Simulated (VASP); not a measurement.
# Sn2Ir (Fm-3m) in VASP: a series of runs

The runs below take Sn2Ir through single point, with r2SCAN.

Everything below comes from runs of VASP 6.6.1. Logs are shortened: lines on timing, memory, paths and dates and some standing lists are left out, and cuts for length are marked.

## Step 1: The cell of the first run

The structure is cubic, space group Fm-3m (No. 225). The conventional cell has a = 6.209 Å, b = 6.209 Å, c = 6.209 Å, α = 90.00°, β = 90.00°, γ = 90.00°. Sn (site symmetry -43m) has 4 Ir at 2.69 Å and 6 Sn at 3.10 Å within 3.5 Å. Ir (site symmetry m-3m) has 8 Sn at 2.69 Å within 3.5 Å.

## Step 2: Single point, r2SCAN

File POSCAR:

```
Sn2Ir
1.0
    0.0000000000      3.1043083785      3.1043083785
    3.1043083785      0.0000000000      3.1043083785
    3.1043083785      3.1043083785      0.0000000000
Sn Ir
2 1
Direct
    0.2500000000      0.2500000000      0.2500000000
    0.7500000000      0.7500000000      0.7500000000
    0.0000000000      0.0000000000      0.0000000000
```

File INCAR.step1:

```
SYSTEM = Sn2Ir
ALGO = Normal
EDIFF = 1E-4
ENCUT = 520
GGA = PE
ISMEAR = -1
LASPH = .True.
LCHARG = .False.
LREAL = .False.
LWAVE = .True.
NBANDS = 26
NELM = 80
PREC = Accurate
SIGMA = 0.15
```

File INCAR.step2:

```
SYSTEM = Sn2Ir
ALGO = Normal
EDIFF = 1E-7
ENCUT = 520
ISIF = 2
ISMEAR = -1
ISTART = 1
LASPH = .True.
LCHARG = .True.
LELF = .True.
LMIXTAU = .True.
LREAL = .False.
LVHAR = .True.
LWAVE = .False.
METAGGA = R2SCAN
NBANDS = 26
NELM = 80
PREC = Accurate
SIGMA = 0.15
```

File KPOINTS:

```
k-points
0
Gamma
  8 8 8
  0 0 0
```

Potentials or basis: VASP PAW PBE potentials, release 64 (Sn_d, Ir).

Launch:

```bash
cat potpaw_PBE.64/Sn_d/POTCAR potpaw_PBE.64/Ir/POTCAR > POTCAR
cp INCAR.step1 INCAR
mpirun -np 1 vasp_std > vasp.out
cp INCAR.step2 INCAR
mpirun -np 1 vasp_std > vasp.out
```

OUTCAR:

```text
SYSTEM = Sn2Ir
   EDIFF = 1E-7
   ENCUT = 520
   ISIF = 2
   ISMEAR = -1
   ISTART = 1
   LASPH = .True.
   LREAL = .False.
   METAGGA = R2SCAN
   NELM = 80
   PREC = Accurate

 ion  position               nearest neighbor table
   1  0.250  0.250  0.250-   3 2.69   3 2.69   3 2.69   3 2.69   2 3.10   2 3.10   2 3.10   2 3.10
                             2 3.10   2 3.10
   2  0.750  0.750  0.750-   3 2.69   3 2.69   3 2.69   3 2.69   1 3.10   1 3.10   1 3.10   1 3.10
                             1 3.10   1 3.10
   3  0.000  0.000  0.000-   2 2.69   2 2.69   2 2.69   1 2.69   1 2.69   1 2.69   2 2.69   1 2.69

  LATTYP: Found a face centered cubic cell.
 ALAT       =     6.2086167570

  Lattice vectors:

 A1 = (   0.0000000000,   3.1043083785,   3.1043083785)
 A2 = (   3.1043083785,   0.0000000000,   3.1043083785)
 A3 = (   3.1043083785,   3.1043083785,   0.0000000000)

Analysis of symmetry for initial positions (statically):
=====================================================================
 Subroutine PRICEL returns:
 Original cell was already a primitive cell.

 Routine SETGRP: Setting up the symmetry group for a
 face centered cubic supercell.

 Subroutine GETGRP returns: Found 48 space group operations
 (whereof 48 operations were pure point group operations)
 out of a pool of 48 trial point group operations.

The static configuration has the point symmetry O_h .

Analysis of symmetry for dynamics (positions and initial velocities):
=====================================================================
 Subroutine PRICEL returns:
 Original cell was already a primitive cell.

 Routine SETGRP: Setting up the symmetry group for a
 face centered cubic supercell.

 Subroutine GETGRP returns: Found 48 space group operations
 (whereof 48 operations were pure point group operations)
 out of a pool of 48 trial point group operations.

The dynamic configuration has the point symmetry O_h .

 Subroutine INISYM returns: Found 48 space group operations
 (whereof 48 operations are pure point group operations),
 and found     1 'primitive' translations

----------------------------------------------------------------------------------------

                                     Primitive cell

  volume of cell :      59.8308

  direct lattice vectors                    reciprocal lattice vectors
     0.000000000  3.104308378  3.104308378    -0.161066472  0.161066472  0.161066472
     3.104308378  0.000000000  3.104308378     0.161066472 -0.161066472  0.161066472
[... 80 lines left out ...]
   ICHARG =      0    charge: 1-file 2-atom 10-const
   ISPIN  =      1    spin polarized calculation?
   LNONCOLLINEAR =      F non collinear calculations
   LSORBIT =      F    spin-orbit coupling
   LASPH  =      T    aspherical Exc in radial PAW
   ENCUT  =  520.0 eV  38.22 Ry    6.18 a.u.   8.16  8.16  8.16*2*pi/ulx,y,z
   NELM   =     80;   NELMIN=  2; NELMDL=  0     # of ELM steps
   EDIFF  = 0.1E-06   stopping-criterion for ELM
   LREAL  =      F    real-space projection
   EDIFFG = 0.1E-05   stopping-criterion for IOM
   NSW    =      0    number of steps for IOM
   IBRION =     -1    ionic relax: 0-MD 1-quasi-New 2-CG
   NFREE  =      0    steps in history (QN), initial steepest desc. (CG)
   ISIF   =      2    stress and relaxation
   ISYM   =      2    0-nonsym 1-usesym 2-fastsym
   POTIM  = 0.5000    time-step for ionic-motion
   TEBEG  =    0.0;   TEEND  =   0.0 temperature during run
   PSTRESS=    0.0 pullay stress
   NELECT =      37.0000    total number of electrons
   NUPDOWN=      -1.0000    fix difference up-down
   EMIN   =  10.00;   EMAX   =-10.00  energy-range for DOS
   EFERMI =   0.00;   METHOD = LEGACY
   ISMEAR =    -1;   SIGMA  =   0.15  broadening in eV -4-tet -1-fermi 0-gaus
   EFERMI_NEDOS =   21; number of points for ismear=-14 and -15
   IALGO  =     38    algorithm
   IMIX   =      4    mixing-type and parameters
     AMIX     =   0.40;   BMIX     =  1.00
     AMIX_MAG =   1.60;   BMIX_MAG =  1.00
  volume/ion in A,a.u.               =      19.94       134.59
  Fermi-wavevector in a.u.,A,eV,Ry     =   1.394763  2.635721 26.468298  1.945365
  Thomas-Fermi vector in A             =   2.518281
   LORBIT       =      0    0 simple, 1 ext, 2 COOP (PROOUT), +10 PAW based schemes
   METAGGA = R2SCAN    functional components
   LHFCALC =     F    Hartree Fock is set to
   AEXX    =    0.0000 exact exchange contribution
   IVDW    =     0    specifies the selected vdW correction
   LEPSILON=     F    determine dielectric tensor
   LRPA    =     F    only Hartree local field effects (RPA)
 non-spin polarized calculation
  energy-cutoff  :      520.00
  volume of cell :       59.83
 maximum number of plane-waves:      1639
 NGX is ok and might be reduce to    36
   NGX = 17   NGY = 17   NGZ = 17

 number of electron      36.9999995 magnetization

 Free energy of the ion-electron system (eV)
  ---------------------------------------------------
  ext. energy  EPLUGINS =         0.00000000
  ---------------------------------------------------
  free energy    TOTEN  =      -102.65991647 eV

  energy without entropy =     -102.57993320  energy(sigma->0) =     -102.61992484

 E-fermi :   9.8667     XC(G=0): -12.7261

 val. band max:        9.7676397142   @ k =   0.3750   0.1250   0.0000
 cond. band min:       9.8964740672   @ k =  -0.1250   0.1250   0.0000
 fundamental gap:      0.1288343529
 Fermi energy:         9.8666686005

 k-point     1 :       0.0000    0.0000    0.0000
  band No.  band energies     occupation
      1     -12.5534      2.00000
      2     -12.5534      2.00000
      3     -12.4033      2.00000
      4     -12.4033      2.00000
      5     -12.4033      2.00000
      6     -12.1934      2.00000
[... 685 lines left out ...]
     25      17.7887      0.00000
     26      20.5042      0.00000

 [... further k-points ...]
[... 5 lines left out ...]
  --------------------------------------------------------------------------------------
  -------------------------------------------------------------------------------------
  Total        4.6004703      4.6004703      4.6004703      0.0000000     -0.0000000      0.0000000
  in kB      123.1936281    123.1936281    123.1936281      0.0000000     -0.0000000      0.0000000
  external PRESSURE =     123.1936281 kB  Pullay stress =       0.0000000 kB

 VOLUME and BASIS-vectors are now :
 -----------------------------------------------------------------------------
  energy-cutoff  :      520.00
  volume of cell :       59.83
      direct lattice vectors                 reciprocal lattice vectors
     0.000000000  3.104308378  3.104308378    -0.161066472  0.161066472  0.161066472
     3.104308378  0.000000000  3.104308378     0.161066472 -0.161066472  0.161066472
     3.104308378  3.104308378  0.000000000     0.161066472  0.161066472 -0.161066472

 POSITION                                       TOTAL-FORCE (eV/Angst)
 -----------------------------------------------------------------------------------
      1.55215      1.55215      1.55215         0.000000      0.000000     -0.000000
      4.65646      4.65646      4.65646        -0.000000     -0.000000      0.000000
      0.00000      0.00000      0.00000         0.000000      0.000000     -0.000000
 -----------------------------------------------------------------------------------
    total drift:                                0.000000      0.000000      0.000000

  FREE ENERGIE OF THE ION-ELECTRON SYSTEM (eV)
  ---------------------------------------------------
  free  energy   TOTEN  =      -102.6599164750 eV

  energy  without entropy=     -102.5799331997  energy(sigma->0) =     -102.61992484
```

Run time: 2.5 min. Hardware: 1 thread of AMD EPYC 9R45 (Zen 5), shared host; peak memory 0.21 GiB.

Results:

```yaml
Free_energy: -102.6599 eV
Pressure: 12.3 GPa
Band_gap_on_the_k_mesh: zero (an odd number of electrons rules out a gap without spin polarisation)
```

Caveat: the cell stands under pressure; the PAW data sets were made with another functional, which shifts forces and pressure a little; spin-orbit coupling is left out, which moves the levels of the heavy elements.

## Step 3: Single point, r2SCAN

This run uses another cell than the first one, of 20.37 Å³/atom.

File POSCAR:

```
Sn2Ir
1.0
    0.0000000000      3.1261704254      3.1261704254
    3.1261704254      0.0000000000      3.1261704254
    3.1261704254      3.1261704254      0.0000000000
Sn Ir
2 1
Direct
    0.2500000000      0.2500000000      0.2500000000
    0.7500000000      0.7500000000      0.7500000000
    0.0000000000      0.0000000000      0.0000000000
```

File INCAR.step1:

```
PREC = Accurate
ENCUT = 520
ISMEAR = -1
SIGMA = 0.15
LREAL = False
LASPH = True
NELM = 60
NBANDS = 26
GGA = PE
ALGO = Normal
EDIFF = 1E-4
LWAVE = True
LCHARG = False
```

File INCAR.step2:

```
PREC = Accurate
ENCUT = 520
EDIFF = 1E-7
ISMEAR = -1
SIGMA = 0.15
LREAL = False
LASPH = True
NELM = 60
ALGO = Normal
ISIF = 2
LWAVE = False
LCHARG = False
METAGGA = R2SCAN
LMIXTAU = True
NBANDS = 26
ISTART = 1
```

File KPOINTS:

```
regular mesh
0
Gamma
  8 8 8
```

Potentials or basis: VASP PAW PBE potentials, release 64 (Sn_d, Ir).

Launch:

```bash
cat potpaw_PBE.64/Sn_d/POTCAR potpaw_PBE.64/Ir/POTCAR > POTCAR
cp INCAR.step1 INCAR
mpirun -np 1 vasp_std > vasp.out
cp INCAR.step2 INCAR
mpirun -np 1 vasp_std > vasp.out
```

Run time: 2.6 min. Hardware: 1 thread of AMD EPYC 9R45 (Zen 5), shared host; peak memory 0.2 GiB.

Results (log left out):

* Free energy: -102.7431 eV
* Pressure: 8.5 GPa
* Band gap on the k mesh: zero (an odd number of electrons rules out a gap without spin polarisation)

Levels at points of the mesh, in eV from the Fermi level:
| k point | band 15 | band 16 | band 17 | band 18 | band 19 | band 20 | band 21 | band 22 | band 23 | band 24 |
| --- | --- | --- | --- | --- | --- | --- | --- | --- | --- | --- |
| (0.00, 0.00, 0.00) | -2.51 | -2.51 | -1.73 | 3.86 | 3.86 | 3.86 | 4.31 | 4.31 | 4.31 | 4.88 |
| (0.50, 0.00, 0.00) | -3.19 | -2.39 | -2.39 | -0.16 | -0.16 | 1.63 | 3.18 | 4.56 | 4.56 | 9.41 |
| (0.50, 0.50, 0.00) | -3.31 | -2.78 | -2.78 | -2.50 | -2.33 | 1.67 | 3.62 | 9.06 | 9.06 | 9.36 |

Caveat: the cell stands under pressure; the PAW data sets were made with another functional, which shifts forces and pressure a little; spin-orbit coupling is left out, which moves the levels of the heavy elements.

(Part 1 of 2 ends here.)

The gap in the log of VASP goes by the Fermi energy; the results here count the filled bands.